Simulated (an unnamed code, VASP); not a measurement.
# Cross-check of AlAs between VASP and the unnamed code, part 3 of 3

Wanted: the spread between two codes on one cell, functional and k mesh. The cell is taken from a series of runs on this material, whose earlier steps may have relaxed, scaled, displaced or heated it; both programs get it as it stands.

VASP 6.6.1 and the unnamed code.

So far: Set-up; VASP: zone-centre phonons, PBE, pair 1; the unnamed code: zone-centre phonons, PBE, pair 1; Differences; What the set-up changes.

## Step 6: VASP: zone-centre phonons, PBE, pair 2

Level of this step: PBE; plane waves and PAW (Al, As) (VASP).

Second derivatives magnify differences that forces hide, and they need a tight electronic threshold. The cell compared in this pair holds 44.67 Å³, against 45.35 Å³ for the pair before.

File INCAR:

```
SYSTEM = AlAs
PREC = Accurate
ENCUT = 500
EDIFF = 1E-08
NELM = 120
ISMEAR = 0
SIGMA = 0.01
LREAL = .FALSE.
ALGO = Normal
GGA = PE
NBANDS = 10
LORBIT = 11
LWAVE = .FALSE.
LCHARG = .FALSE.
ISIF = 2
IBRION = 8
LEPSILON = .TRUE.
LASPH = .TRUE.
GGA_COMPAT = .FALSE.
EFERMI = MIDGAP
KPAR = 2
```

File POSCAR:

```
AlAs
1.0
    0.0000000000      2.8161766444      2.8161766444
    2.8161766444      0.0000000000      2.8161766444
    2.8161766444      2.8161766444      0.0000000000
Al As
1 1
Direct
    0.0000000000      0.0000000000      0.0000000000
    0.7500000000      0.7500000000      0.7500000000
```

File KPOINTS:

```
Automatic mesh
0
Gamma
9 9 9
0 0 0
```

Potentials, in the order of the species: Al and As (PBE family, release 64).

Started as:

```
$ mpirun -np 2 vasp_std
```

Numbers of over 12 decimals in the logs are rounded to 6 here.

The program printed:

```text
[... set-up lines as in an earlier step ...]
 entering main loop
       N       E                     dE             d eps       ncg     rms          rms(c)
DAV:   1     0.134282148561E+02    0.13428E+02   -0.29203E+03   708   0.578E+02
DAV:   2    -0.869453863402E+01   -0.22123E+02   -0.21198E+02   942   0.887E+01
DAV:   3    -0.958023725801E+01   -0.88570E+00   -0.88422E+00   912   0.183E+01
DAV:   4    -0.958622304327E+01   -0.59858E-02   -0.59854E-02   828   0.170E+00
[...]
DAV:  12    -0.936001866844E+01    0.19431E-06   -0.14295E-06   770   0.682E-03    0.254E-03
DAV:  13    -0.936001875105E+01   -0.82607E-07   -0.60623E-07   762   0.353E-03    0.160E-03
DAV:  14    -0.936001874771E+01    0.33319E-08   -0.38781E-08   792   0.997E-04
   1 F= -.93600187E+01 E0= -.93600187E+01  d E =0.000000E+00
 Linear response reoptimize wavefunctions to high precision
DAV:   1    -0.936001875672E+01   -0.90096E-08   -0.38310E-09   818   0.306E-04
DAV:   2    -0.936001875670E+01    0.22112E-10   -0.25754E-11   388   0.402E-05
 Linear response G [H, r] |phi>, progress :
  Direction:   1
[...]
RMM:  12    -0.588332557829E-02   -0.51434E-08   -0.50752E-08  3598   0.447E-06    0.262E-07
 first order change of Fermi-energy   0.93266E+00
 force on displaced ion       1 direction 1 :  -9.853  -0.000  -0.000
 Born effective charge ion    1 direction 1 :   2.099   0.000   0.000
 Linear response progress:
  Degree of freedom:   2/  2
       N       E                     dE             d eps       ncg     rms          rms(c)
RMM:   1    -0.447278270298E-01   -0.44728E-01    0.86524E-02  5628   0.116E+00
RMM:   2    -0.449060010074E-01   -0.17817E-03   -0.99207E-04  3993   0.194E-01    0.869E-02
RMM:   3    -0.451217058492E-01   -0.21570E-03   -0.10186E-04  4120   0.419E-02    0.504E-02
RMM:   4    -0.456115234639E-01   -0.48982E-03   -0.84214E-05  4014   0.398E-02    0.656E-03
[...]
RMM:  10    -0.455978156839E-01   -0.97895E-08   -0.12304E-07  4595   0.193E-05    0.567E-06
RMM:  11    -0.455978218258E-01   -0.61419E-08   -0.11432E-07  4182   0.132E-05    0.120E-06
RMM:  12    -0.455978188185E-01    0.30074E-08   -0.51187E-08  3716   0.109E-05    0.534E-07
 first order change of Fermi-energy  -0.93239E+00
 force on displaced ion       2 direction 1 :  -9.855   0.000   0.000
 Born effective charge ion    2 direction 1 :  -2.140   0.000   0.000
 Born effective charges drift removed
 Linear response finished
```

From OUTCAR (step 6):

```text
  Total        1.1152711      1.1152711      1.1152711     -0.0000000     -0.0000000     -0.0000000
  in kB       40.0019687     40.0019687     40.0019687     -0.0000000     -0.0000000     -0.0000000
  external PRESSURE =      40.0019687 kB  Pullay stress =       0.0000000 kB

 POSITION                                       TOTAL-FORCE (eV/Angst)
 -----------------------------------------------------------------------------------
      0.00000      0.00000      0.00000         0.000000      0.000000      0.000000
      4.22426      4.22426      4.22426        -0.000000     -0.000000     -0.000000
 -----------------------------------------------------------------------------------
    total drift:                                0.000000      0.000000      0.000000

 MACROSCOPIC STATIC DIELECTRIC TENSOR (including local field effects in DFT)
 ------------------------------------------------------
           9.465203    -0.000000    -0.000000
          -0.000000     9.465203     0.000000
          -0.000000     0.000000     9.465203
 ------------------------------------------------------

 MACROSCOPIC STATIC DIELECTRIC TENSOR IONIC CONTRIBUTION
 ------------------------------------------------------
           1.850104    -0.000000     0.000000
          -0.000000     1.850104    -0.000000
           0.000000    -0.000000     1.850104
 ------------------------------------------------------

[... 2 further parts left out ...]
```

## Step 7: unnamed code: zone-centre phonons, PBE, pair 2

The same cell, functional and mesh now go to the unnamed code, which takes its cutoff from its data sets.

The cell is taken from a series of runs on this material, whose earlier steps may have relaxed, scaled, displaced or heated it; both programs get it as it stands.

File input.yaml:

```yaml
crystal:
  lattice:
    - [0.0, 2.8161766444, 2.8161766444]
    - [2.8161766444, 0.0, 2.8161766444]
    - [2.8161766444, 2.8161766444, 0.0]
  atoms:
    - { symbol: Al, position: [0.0, 0.0, 0.0] }
    - { symbol: As, position: [0.75, 0.75, 0.75] }
kpoints:
  mp_grid: { grid: [9, 9, 9] }
hamiltonian:
  xc: pbe
scf:
  occupations: { method: fixed }
output:
  eigenvalues: true
phonons:
  method: dfpt
  qmesh: [3, 3, 3]
  temperatures: { t_max: 1000, t_step: 50 }
  qpath:
    path:
      - [[0.0, 0.0, 0.0], [-0.5, -0.5, 0.0], [-0.375, -0.375, 0.25]]
      - [[-0.375, 0.0, 0.375], [0.0, 0.0, 0.0], [0.0, 0.0, 0.5], [-0.5, -0.25, 0.25], [-0.5, -0.5, 0.0]]
    npoints: 10
```

Started as:

```
$ dft run input.yaml --threads 8 --pin off --max-ram 16384MiB --backend cpu --events-out ev --progress --plain --runs-dir out
```

The program printed:

```text
[...]
Crystal: 2 atoms, lattice volume = 44.669 Å³
Basis set: ecut = 420 eV, 893 PW (Γ), exchange–correlation on 54×54×54 points (8 copies of the dense FFT grid, shifted against one another)
Bands: 13, of which v1, the nominal top of the filled ones, is band 9 counted from 1 (8 counted from 0)
Symmetry: 24 space group operations
k-points: 35 of 729 (time reversal used)
[...]
optical modes at Γ + LO–TO along q̂ = [0.0000, 1.0000, 0.0000]:
      ω (cm⁻¹)  modes    IR ((D/Å)²/amu)
        366.13      2            10.5067
        401.62      1             5.2534
  optical modes at Γ + LO–TO along q̂ = [0.0000, 0.0000, 1.0000]:
      ω (cm⁻¹)  modes    IR ((D/Å)²/amu)
        366.13      2            10.5067
        401.62      1             5.2534
--- Phonons (arbitrary-q DFPT): 4 irreducible q on the 3×3×3 mesh ---
[...]
interpolated dispersion: 63 rows × 6 modes
[...]
[key lines of the parts left out:]
SCF converged after 8 iterations
Free energy (F): -5394.589034 eV
Fermi energy:    6.533177 eV
```

It took 26 s on 8 threads of Arm Neoverse V2, shared host; peak memory 0.94 GiB.

## Step 8: Side by side

What differs besides the data sets and the points named for the pairs above, as far as they apply: the data sets hold 18 valence electrons in the unnamed code (on its default PAW (the set named soft_2) files) and 8 in VASP. Total energies have different zeros and are not compared.

The two programs side by side:

```csv
quantity,unnamed code,VASP,difference
ε∞ xx,9.21,9.47,-2.74 %
ε∞ yy,9.21,9.47,-2.74 %
ε∞ zz,9.21,9.47,-2.74 %
Born charge of Al1 (mean of the diagonal) (e),2.13,2.12,0.00
Born charge of As2 (mean of the diagonal) (e),-2.13,-2.12,0.00
optical mode 1 to 3 (cm⁻¹),366.1,367.5,-0.38 %
```

Modes are paired by rising frequency, not by their patterns, so a pair may set unlike modes beside each other; they are those without the splitting of longitudinal modes.

## Step 9: Summary of results

```
difference in ε∞ xx (zone-centre phonons, PBE, pair 1)                                                                    : -5.0 %
r.m.s. difference of the optical zone-centre modes, each program's sorted by frequency (zone-centre phonons, PBE, pair 2) : 1.4 cm⁻¹
difference in ε∞ xx (zone-centre phonons, PBE, pair 2)                                                                    : -2.7 %
```

The difference in ε∞ xx is -5.0 % (zone-centre phonons, PBE, pair 1), at about the 5 % picked in this series as the mark of a large difference. The data sets hold unlike numbers of valence electrons (18 in the unnamed code and 8 in VASP), so part of the differences may come from the potentials. Zone-centre phonons, PBE, pair 1, VASP with the data sets Al and As_d and a cutoff of 600 eV: the difference in optical mode 1 to 3 goes from -0.38 to 0.16 %; the difference in Born charge of Al1 (mean of the diagonal) goes from -0.010 to -0.020 e; the difference in Born charge of As2 (mean of the diagonal) goes from 0.010 to 0.020 e. Among the rows given in per cent, the largest difference of the zone-centre phonons, PBE, pair 2 pair is in ε∞ xx, -2.7 %. How closely two codes agree says nothing of how well the functional describes the real material.

[Lines on the potential files, build, host, timing and source positions are cut from VASP's logs without a mark.]

[Logs are printed without paths, hosts, clocks, repeated set-up lines and the standing remarks that a program may print on its own settings, such as how far it seeks lower states.]

[Hosts, paths, dates, database ids (printed as entryN), source tags and the programs' standing remarks are cut or masked in the printed files.]

[VASP runs that did not converge can be left out without a line of their own.]
